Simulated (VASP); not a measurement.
**Which magnetic order does MnSb take?**

Is MnSb a ferromagnet or an antiferromagnet at this level? The start is a cell from a database of measured crystal structures.

Main program and level: VASP 6.6.1; LDA, DFT+U (Mn d 2 eV), spin-polarised from a ferromagnetic start; plane waves and PAW (Sb, Mn), in the first sound run; inputs show where later runs differ.

The database entry behind the starting cell differs from later determinations by our own check (a about 0.5 % long), so it need not match the best structure at ambient conditions.

### Step 1. The starting structure

The structure is hexagonal, space group P6_3/mmc (No. 194). The conventional cell has a = 4.150 Å, b = 4.150 Å, c = 5.780 Å, α = 90.00°, β = 90.00°, γ = 120.00°. Sb has 6 Mn at 2.80 Å nearest. Nearest to Mn lie 6 Sb at 2.80 Å and 2 Mn at 2.89 Å. Farther neighbours are not listed.

As a file:

```cif
data_structure
_symmetry_space_group_name_H-M 'P6_3/mmc'
_symmetry_Int_Tables_number 194
_cell_length_a 4.1500
_cell_length_b 4.1500
_cell_length_c 5.7800
_cell_angle_alpha 90.000
_cell_angle_beta 90.000
_cell_angle_gamma 120.000
_cell_volume 86.21
loop_
_atom_site_label
_atom_site_type_symbol
_atom_site_symmetry_multiplicity
_atom_site_Wyckoff_symbol
_atom_site_fract_x
_atom_site_fract_y
_atom_site_fract_z
_atom_site_occupancy
Sb1 Sb 2 c 0.66667 0.33333 0.75000 1
Mn1 Mn 2 a 0.00000 0.00000 0.50000 1
```

### Step 2. Relax in the ferromagnetic state

All later runs share one geometry, relaxed here from a start with parallel moments.

The input, INCAR:

```
SYSTEM = MnSb
PREC = Accurate
ENCUT = 350
EDIFF = 1E-05
NELM = 120
ISMEAR = 0
SIGMA = 0.05
LREAL = .FALSE.
ALGO = Normal
GGA = CA
NBANDS = 25
ISPIN = 2
MAGMOM = 0 0 4 4
LDAU = .TRUE.
LDAUTYPE = 2
LDAUL = -1 2
LDAUU = 0 2
LDAUJ = 0 0
LDAUPRINT = 1
LASPH = .TRUE.
LMAXMIX = 4
LORBIT = 11
LWAVE = .FALSE.
LCHARG = .FALSE.
IBRION = 2
NSW = 30
ISIF = 3
EDIFFG = -0.02
POTIM = 0.4
```

The input, POSCAR:

```
MnSb
1.0
    4.1500000000      0.0000000000      0.0000000000
   -2.0750000000      3.5940054257      0.0000000000
    0.0000000000      0.0000000000      5.7800000000
Sb Mn
2 2
Direct
    0.6666666667      0.3333333333      0.7500000000
    0.3333333333      0.6666666667      0.2500000000
    0.0000000000      0.0000000000      0.5000000000
    0.0000000000      0.0000000000      0.0000000000
```

The input, KPOINTS:

```
Automatic mesh
0
Gamma
5 5 3
0 0 0
```

The projector-augmented-wave data sets are Sb and Mn (LDA family, release 64).

On the command line:

```console
> mpirun -np 1 vasp_std
```

The log of the run:

```text
[banner, memory and clock lines left out]
running    1 mpi-ranks, on    1 nodes
 distrk:  each k-point on    1 cores,    1 groups
 distr:  one band on    1 cores,    1 groups

 POSCAR found type information on POSCAR SbMn
 POSCAR found :  2 types and       4 ions
 LDA part: xc-table for (Slater(with rela. corr.)+CA(PZ))
 , standard interpolation
 POSCAR, INCAR and KPOINTS ok, starting setup
 FFT: planning ... GRIDC
 FFT: planning ... GRID_SOFT
 FFT: planning ... GRID
 WAVECAR not read
 entering main loop
       N       E                     dE             d eps       ncg     rms          rms(c)
DAV:   1     0.125657989825E+03    0.12566E+03   -0.65456E+03  1000   0.666E+02
DAV:   2    -0.198749529450E+02   -0.14553E+03   -0.13086E+03  1002   0.193E+02
DAV:   3    -0.276426477692E+02   -0.77677E+01   -0.73587E+01  1412   0.571E+01
DAV:   4    -0.278839182361E+02   -0.24127E+00   -0.24067E+00  1303   0.923E+00
DAV:   5    -0.278960183939E+02   -0.12100E-01   -0.12098E-01  1421   0.218E+00    0.135E+01
DAV:   6    -0.285151228261E+02   -0.61910E+00   -0.17479E+01  1459   0.769E+01    0.215E+01
DAV:   7    -0.261297857129E+02    0.23853E+01   -0.51325E+00  1365   0.446E+01    0.629E+00
DAV:   8    -0.262034096529E+02   -0.73624E-01   -0.50261E-01  1479   0.589E+00    0.300E+00
DAV:   9    -0.261758387216E+02    0.27571E-01   -0.60261E-02  1570   0.357E+00    0.116E+00
DAV:  10    -0.261803173667E+02   -0.44786E-02   -0.12137E-02  1502   0.124E+00    0.536E-01
DAV:  11    -0.261812560674E+02   -0.93870E-03   -0.25095E-03  1526   0.724E-01    0.156E-01
DAV:  12    -0.261813545907E+02   -0.98523E-04   -0.20874E-04  1367   0.117E-01    0.813E-02
DAV:  13    -0.261813549060E+02   -0.31536E-06   -0.44619E-05  1272   0.856E-02
   1 F= -.26181355E+02 E0= -.26179381E+02  d E =-.261814E+02  mag=     7.3339
 curvature:   0.00 expect dE= 0.000E+00 dE for cont linesearch  0.000E+00
 trial: gam= 0.00000 g(F)=  0.180E-48 g(S)=  0.252E+00 ort = 0.000E+00 (trialstep = 0.100E+01)
 search vector abs. value=  0.252E+00
 bond charge predicted
       N       E                     dE             d eps       ncg     rms          rms(c)
DAV:   1    -0.271512185250E+02   -0.96986E+00   -0.20808E+01  1157   0.682E+01    0.910E+00
DAV:   2    -0.266900276901E+02    0.46119E+00   -0.32762E+00  1363   0.382E+01    0.926E+00
DAV:   3    -0.263339620758E+02    0.35607E+00   -0.68864E-01  1377   0.189E+01    0.199E+00
DAV:   4    -0.263147609208E+02    0.19201E-01   -0.11836E-01  1395   0.195E+00    0.101E+00
DAV:   5    -0.263031103213E+02    0.11651E-01   -0.29541E-02  1572   0.271E+00    0.571E-01
DAV:   6    -0.263019918193E+02    0.11185E-02   -0.23486E-03  1601   0.682E-01    0.325E-01
DAV:   7    -0.263011418350E+02    0.84998E-03   -0.43647E-04  1520   0.146E-01    0.129E-01
DAV:   8    -0.263011435492E+02   -0.17141E-05   -0.58567E-05  1339   0.561E-02
   2 F= -.26301144E+02 E0= -.26299526E+02  d E =-.119789E+00  mag=     7.0936
[...]
3 F= -.26301621E+02 E0= -.26300060E+02  d E =-.120266E+00  mag=     7.0933
 curvature:  -0.46 expect dE=-0.133E-03 dE for cont linesearch -0.922E-04
 ZBRENT: interpolating
 opt :   0.9491  next Energy=   -26.301684 (dE=-0.120E+00)
 bond charge predicted
       N       E                     dE             d eps       ncg     rms          rms(c)
DAV:   1    -0.263019670670E+02   -0.34494E-03   -0.74708E-03  1133   0.132E+00    0.175E-01
DAV:   2    -0.263018008800E+02    0.16619E-03   -0.13662E-03  1350   0.808E-01    0.215E-01
DAV:   3    -0.263016754039E+02    0.12548E-03   -0.17272E-04  1370   0.305E-01    0.279E-02
DAV:   4    -0.263016623891E+02    0.13015E-04   -0.34735E-05  1532   0.738E-02    0.201E-02
DAV:   5    -0.263016557709E+02    0.66182E-05   -0.18062E-05   552   0.561E-02
   4 F= -.26301656E+02 E0= -.26300076E+02  d E =-.120301E+00  mag=     7.0933
 curvature:  -0.32 expect dE=-0.259E-04 dE for cont linesearch -0.453E-05
 trial: gam= 0.00788 g(F)=  0.152E-49 g(S)=  0.821E-04 ort =-0.190E-02 (trialstep = 0.990E+00)
 search vector abs. value=  0.678E-04
 reached required accuracy - stopping structural energy minimisation
```

Run time: 63 s. Hardware: 1 MPI rank of Intel Xeon Platinum 8488C (Sapphire Rapids), shared host; peak memory 0.17 GiB.

The logs omit lines about the potential files and the build; timing stands in the text.

Parts of OUTCAR (step 2):

```text
ion  position               nearest neighbor table
   1  0.667  0.333  0.750-   3 2.80   4 2.80   3 2.80   4 2.80   3 2.80   4 2.80   2 3.75   2 3.75
                             2 3.75   2 3.75   2 3.75   2 3.75
   2  0.333  0.667  0.250-   3 2.80   4 2.80   3 2.80   4 2.80   3 2.80   4 2.80   1 3.75   1 3.75
                             1 3.75   1 3.75   1 3.75   1 3.75
   3  0.000  0.000  0.500-   1 2.80   2 2.80   2 2.80   1 2.80   1 2.80   2 2.80   4 2.89   4 2.89

  LATTYP: Found a hexagonal cell.
 ALAT       =     4.1500000000
 C/A-ratio  =     1.3927710843

 Subroutine GETGRP returns: Found 24 space group operations
 (whereof 12 operations were pure point group operations)

The static configuration has the point symmetry D_3d.
 The point group associated with its full space group is D_6h.

 Found     10 irreducible k-points:

   k-points           NKPTS =     10   k-points in BZ     NKDIM =     10   number of bands    NBANDS=     25

   dimension x,y,z NGX =    28 NGY =   28 NGZ =   36
   dimension x,y,z NGXF=    56 NGYF=   56 NGZF=   72

   ENCUT  =  350.0 eV  25.72 Ry    5.07 a.u.   6.33  6.33  8.82*2*pi/ulx,y,z

   NELECT =      24.0000    total number of electrons

 k-points in reciprocal lattice and weights: Automatic mesh
   0.00000000  0.00000000  0.00000000       0.013
   0.20000000  0.00000000  0.00000000       0.080
   0.40000000  0.00000000  0.00000000       0.080
   0.20000000  0.20000000  0.00000000       0.080
   0.40000000  0.20000000  0.00000000       0.080
   0.00000000  0.00000000  0.33333333       0.027
   0.20000000  0.00000000  0.33333333       0.160
   0.40000000  0.00000000  0.33333333       0.160
   0.20000000  0.20000000  0.33333333       0.160
   0.40000000  0.20000000  0.33333333       0.160

atom =   3  type =  2  l = 2

 onsite density matrix

spin component  1

  0.8684  0.0000  0.0000 -0.0305 -0.0000
  0.0000  0.8515  0.0000  0.0000 -0.0305
  0.0000  0.0000  0.8746  0.0000 -0.0000
 -0.0305  0.0000  0.0000  0.8515 -0.0000
 -0.0000 -0.0305 -0.0000 -0.0000  0.8684

spin component  2

  0.1236 -0.0000 -0.0000  0.0717  0.0000
 -0.0000  0.1559 -0.0000 -0.0000  0.0717
 -0.0000 -0.0000  0.2086 -0.0000 -0.0000
  0.0717 -0.0000 -0.0000  0.1559 -0.0000
  0.0000  0.0717 -0.0000 -0.0000  0.1236

 occupancies and eigenvectors

  o =  0.0662  v =  0.0000  0.0000  0.0000  0.0000  0.0000  0.0002  0.6246 -0.0000 -0.0002 -0.7809      0.0000  0.0000  0.0000  0.0000  0.0000  0.0000  0.0000  0.0000  0.0000  0.0000
  o =  0.0662  v =  0.0000  0.0000  0.0000  0.0000  0.0000  0.7809 -0.0002  0.0000 -0.6246  0.0002      0.0000  0.0000  0.0000  0.0000  0.0000  0.0000  0.0000  0.0000  0.0000  0.0000
  o =  0.2086  v =  0.0000  0.0000  0.0000  0.0000  0.0000  0.0000  0.0000  1.0000  0.0000  0.0000      0.0000  0.0000  0.0000  0.0000  0.0000  0.0000  0.0000  0.0000  0.0000  0.0000
  o =  0.2132  v =  0.0000  0.0000  0.0000  0.0000  0.0000  0.0000  0.7809 -0.0000 -0.0000  0.6246      0.0000  0.0000  0.0000  0.0000  0.0000  0.0000  0.0000  0.0000  0.0000  0.0000
  o =  0.2132  v =  0.0000  0.0000  0.0000  0.0000  0.0000  0.6246 -0.0000 -0.0000  0.7809  0.0000      0.0000  0.0000  0.0000  0.0000  0.0000  0.0000  0.0000  0.0000  0.0000  0.0000
  o =  0.8283  v =  0.0000  0.7957  0.0000  0.0000  0.6056  0.0000  0.0000  0.0000  0.0000  0.0000      0.0000  0.0000  0.0000  0.0000  0.0000  0.0000  0.0000  0.0000  0.0000  0.0000
  o =  0.8283  v =  0.6056 -0.0000 -0.0000  0.7957 -0.0000  0.0000  0.0000  0.0000  0.0000  0.0000      0.0000  0.0000  0.0000  0.0000  0.0000  0.0000  0.0000  0.0000  0.0000  0.0000
  o =  0.8746  v = -0.0000  0.0000 -1.0000 -0.0000 -0.0000  0.0000  0.0000  0.0000  0.0000  0.0000      0.0000  0.0000  0.0000  0.0000  0.0000  0.0000  0.0000  0.0000  0.0000  0.0000
  o =  0.8916  v = -0.0000  0.6056  0.0000  0.0000 -0.7957  0.0000  0.0000  0.0000  0.0000  0.0000      0.0000  0.0000  0.0000  0.0000  0.0000  0.0000  0.0000  0.0000  0.0000  0.0000
  o =  0.8916  v =  0.7957  0.0000  0.0000 -0.6056 -0.0000  0.0000  0.0000  0.0000  0.0000  0.0000      0.0000  0.0000  0.0000  0.0000  0.0000  0.0000  0.0000  0.0000  0.0000  0.0000

atom =   4  type =  2  l = 2

 onsite density matrix

spin component  1

  0.8684  0.0000 -0.0000  0.0305 -0.0000
  0.0000  0.8515 -0.0000  0.0000  0.0305
 -0.0000 -0.0000  0.8746 -0.0000 -0.0000
  0.0305  0.0000 -0.0000  0.8515  0.0000
 -0.0000  0.0305 -0.0000  0.0000  0.8684

spin component  2

  0.1236 -0.0000 -0.0000 -0.0717  0.0000
 -0.0000  0.1559  0.0000 -0.0000 -0.0717
 -0.0000  0.0000  0.2086 -0.0000 -0.0000
 -0.0717 -0.0000 -0.0000  0.1559  0.0000
  0.0000 -0.0717 -0.0000  0.0000  0.1236

 occupancies and eigenvectors

  o =  0.0662  v =  0.0000  0.0000  0.0000  0.0000  0.0000 -0.0001 -0.6246 -0.0000 -0.0001 -0.7809      0.0000  0.0000  0.0000  0.0000  0.0000  0.0000  0.0000  0.0000  0.0000  0.0000
  o =  0.0662  v =  0.0000  0.0000  0.0000  0.0000  0.0000  0.7809 -0.0001 -0.0000  0.6246 -0.0001      0.0000  0.0000  0.0000  0.0000  0.0000  0.0000  0.0000  0.0000  0.0000  0.0000
  o =  0.2086  v =  0.0000  0.0000  0.0000  0.0000  0.0000  0.0000 -0.0000  1.0000 -0.0000  0.0000      0.0000  0.0000  0.0000  0.0000  0.0000  0.0000  0.0000  0.0000  0.0000  0.0000
  o =  0.2132  v =  0.0000  0.0000  0.0000  0.0000  0.0000  0.0000  0.7809  0.0000 -0.0000 -0.6246      0.0000  0.0000  0.0000  0.0000  0.0000  0.0000  0.0000  0.0000  0.0000  0.0000
  o =  0.2132  v =  0.0000  0.0000  0.0000  0.0000  0.0000 -0.6246  0.0000  0.0000  0.7809 -0.0000      0.0000  0.0000  0.0000  0.0000  0.0000  0.0000  0.0000  0.0000  0.0000  0.0000
  o =  0.8283  v =  0.0000 -0.7957  0.0000  0.0000  0.6056  0.0000  0.0000  0.0000  0.0000  0.0000      0.0000  0.0000  0.0000  0.0000  0.0000  0.0000  0.0000  0.0000  0.0000  0.0000
  o =  0.8283  v = -0.6056  0.0000 -0.0000  0.7957 -0.0000  0.0000  0.0000  0.0000  0.0000  0.0000      0.0000  0.0000  0.0000  0.0000  0.0000  0.0000  0.0000  0.0000  0.0000  0.0000
  o =  0.8746  v =  0.0000  0.0000  1.0000  0.0000  0.0000  0.0000  0.0000  0.0000  0.0000  0.0000      0.0000  0.0000  0.0000  0.0000  0.0000  0.0000  0.0000  0.0000  0.0000  0.0000
  o =  0.8916  v =  0.0000  0.6056 -0.0000  0.0000  0.7957  0.0000  0.0000  0.0000  0.0000  0.0000      0.0000  0.0000  0.0000  0.0000  0.0000  0.0000  0.0000  0.0000  0.0000  0.0000
  o =  0.8916  v = -0.7957 -0.0000  0.0000 -0.6056  0.0000  0.0000  0.0000  0.0000  0.0000  0.0000      0.0000  0.0000  0.0000  0.0000  0.0000  0.0000  0.0000  0.0000  0.0000  0.0000

 average (electrostatic) potential at core
       1 -85.7115       2 -85.7115       3 -42.7260       4 -42.7260

 E-fermi :   7.6265

 spin component 1
 k-point     1 :       0.0000    0.0000    0.0000
  band No.  band energies     occupation
    ...
      9       4.2555      1.00000
     10       4.2555      1.00000
     11       5.0323      1.00000
     12       5.0323      1.00000
     13       6.5189      1.00000
     14       8.1832      0.00000
     15       8.1832      0.00000
     16       9.9023      0.00000
     17       9.9023      0.00000
     18      10.4675      0.00000
    ...

 k-point     2 :       0.2000    0.0000    0.0000
  band No.  band energies     occupation
    ...
     11       4.9680      1.00000
     12       5.0307      1.00000
     13       5.9047      1.00000
     14       6.3897      1.00000
     15       6.9992      1.00000
     16       8.3759      0.00000
     17      10.0339      0.00000
     18      10.4887      0.00000
     19      11.8226      0.00000
     20      13.2505      0.00000
    ...

 k-point     3 :       0.4000    0.0000    0.0000
  band No.  band energies     occupation
    ...
     12       4.8952      1.00000
     13       5.0275      1.00000
     14       5.5513      1.00000
     15       5.6568      1.00000
     16       6.7565      1.00000
     17       8.4169      0.00000
     18      10.7880      0.00000
     19      11.1502      0.00000
     20      12.3867      0.00000
     21      12.7219      0.00000
    ...

 k-point     4 :       0.2000    0.2000    0.0000
  band No.  band energies     occupation
    ...
     11       4.6542      1.00000
     12       4.9200      1.00000
     13       5.0178      1.00000
     14       5.4709      1.00000
     15       6.1354      1.00000
     16       8.6034      0.00000
     17       8.6095      0.00000
     18       8.8668      0.00000
     19      11.0312      0.00000
     20      13.1184      0.00000
    ...

 k-point     5 :       0.4000    0.2000    0.0000
  band No.  band energies     occupation
    ...
     12       4.9433      1.00000
     13       4.9546      1.00000
     14       5.0900      1.00000
     15       5.6770      1.00000
     16       7.1825      1.00000
     17       7.6283      0.47963
     18       8.5867      0.00000
     19      10.3319      0.00000
     20      12.7840      0.00000
     21      15.0311      0.00000
    ...

 k-point     6 :       0.0000    0.0000    0.3333
  band No.  band energies     occupation
    ...
      9       4.1023      1.00000
     10       4.1023      1.00000
     11       4.5985      1.00000
     12       4.5985      1.00000
     13       6.3831      1.00000
     14       8.2879      0.00000
     15       8.8899      0.00000
     16       8.8899      0.00000
     17       9.7197      0.00000
     18       9.7197      0.00000
    ...

  Total        0.0549678      0.0549678     -0.0496709     -0.0000000      0.0000000      0.0000000
  in kB        1.1088791      1.1088791     -1.0020229     -0.0000000      0.0000000      0.0000000
  external PRESSURE =       0.4052451 kB  Pullay stress =       0.0000000 kB

  energy-cutoff  :      350.00
  volume of cell :       79.42
      direct lattice vectors                 reciprocal lattice vectors
     4.034555788  0.000000000  0.000000000     0.247858761  0.143101323  0.000000000
    -2.017277894  3.494027806  0.000000000    -0.000000000  0.286202645  0.000000000
     0.000000000  0.000000000  5.633946412     0.000000000  0.000000000  0.177495476

 POSITION                                       TOTAL-FORCE (eV/Angst)
 -----------------------------------------------------------------------------------
      2.01728      1.16468      4.22546        -0.000000     -0.000000      0.000000
     -0.00000      2.32935      1.40849        -0.000000     -0.000000      0.000000
      4.03456      0.00000      2.81697         0.000000      0.000000      0.000000
      4.03456      0.00000      0.00000         0.000000      0.000000      0.000000
 -----------------------------------------------------------------------------------
    total drift:                               -0.000000      0.000000      0.000000

  FREE ENERGIE OF THE ION-ELECTRON SYSTEM (eV)
  ---------------------------------------------------
  free  energy   TOTEN  =       -26.3016557709 eV

  energy  without entropy=      -26.2984969731  energy(sigma->0) =      -26.30007637

 reached required accuracy - stopping structural energy minimisation

 total charge
# of ion       s       p       d       tot
------------------------------------------
    1        1.153   1.329   0.050   2.531
    2        1.153   1.329   0.050   2.531
    3        0.302   0.306   5.058   5.666
    4        0.302   0.306   5.058   5.666
--------------------------------------------------
tot          2.909   3.268  10.217  16.394

 magnetization (x)
# of ion       s       p       d       tot
------------------------------------------
    1        0.015  -0.147   0.007  -0.125
    2        0.015  -0.147   0.007  -0.125
    3        0.030   0.024   3.540   3.594
    4        0.030   0.024   3.540   3.594
--------------------------------------------------
tot          0.089  -0.245   7.092   6.937

[... 6 further parts left out ...]
```

CONTCAR:

```
MnSb
   1.00000000000000
     4.0345557884671601    0.0000000000000000    0.0000000000000000
    -2.0172778942335801    3.4940278057931486    0.0000000000000000
     0.0000000000000000    0.0000000000000000    5.6339464124778047
  Sb              Mn
     2     2
Direct
     0.6666666667000030    0.3333333332999970    0.7500000000000000
     0.3333333332999970    0.6666666667000030    0.2500000000000000
     1.0000000000000000    0.0000000000000000    0.5000000000000000
     1.0000000000000000    0.0000000000000000    0.0000000000000000
```

The magnetic state follows from one typed start and may not be the lowest. The k-mesh is coarse for a metal. A U on the itinerant d states of such a compound is hard to justify; it moves the bands at the Fermi level and favours large moments. The data set Mn keeps the semicore shell frozen, which is cheaper and a little less accurate. The run keeps the 24 symmetry operations of its start, so it cannot find a distortion of lower symmetry.

The steps of the relaxation:

```
step  energy less that of the first step (eV)  largest force (eV/Å)  pressure (GPa)  volume (Å³)
   1                                   0.0000                0.0000           -5.47        86.21
   2                                  -0.1198                0.0000            0.48        79.07
   3                                  -0.1203                0.0000           -0.17        79.55
   4                                  -0.1203                0.0000            0.04        79.42
```

```
conventional cell, symmetrised  before  after  change
                         a (Å)   4.150  4.035  -2.8 %
                         b (Å)   4.150  4.035  -2.8 %
                         c (Å)   5.780  5.634  -2.5 %
              volume (Å³/atom)   21.55  19.86  -7.9 %
```

The relaxed structure:

```xyz
4
Lattice="4.0346 0.0000 0.0000 -2.0173 3.4940 0.0000 0.0000 0.0000 5.6339" Properties=species:S:1:pos:R:3 pbc="T T T"
Sb    2.0173    1.1647    4.2255
Sb    0.0000    2.3294    1.4085
Mn    0.0000    0.0000    2.8170
Mn    0.0000    0.0000    0.0000
```

Numbers from this step:

- electronic cycles: 32
- electrons: 24
- free energy (TOTEN): -26.30 eV
- energy at zero smearing: -26.30 eV
- Fermi energy: 7.627 eV
- moment of the cell, from the last line of the log: 7.093 μB
- metallic: yes

Spin moment in the PAW sphere by atom:

```
atom  spin moment in the PAW sphere (μB)
 Sb1                               -0.12
 Sb2                               -0.12
 Mn3                                3.59
 Mn4                                3.59
```

The run ended after 4 ionic steps, 0.120 eV below its first step, once forces and stress met EDIFFG = -0.02.

(Continued in part 2 of 5.)

[Lines on the potential files, build, host, timing and source positions are cut from VASP's logs without a mark.]

[Logs are printed without paths, hosts, clocks, repeated set-up lines and the standing remarks that a program may print on its own settings, such as how far it seeks lower states.]

[Hosts, paths, dates, database ids (printed as entryN), source tags and the programs' standing remarks are cut or masked in the printed files.]

[Runs that stopped without an error message from VASP are left out.]

[In band tables of VASP the shares of atoms and orbitals are scaled to a sum of 1 inside the atoms' spheres.]
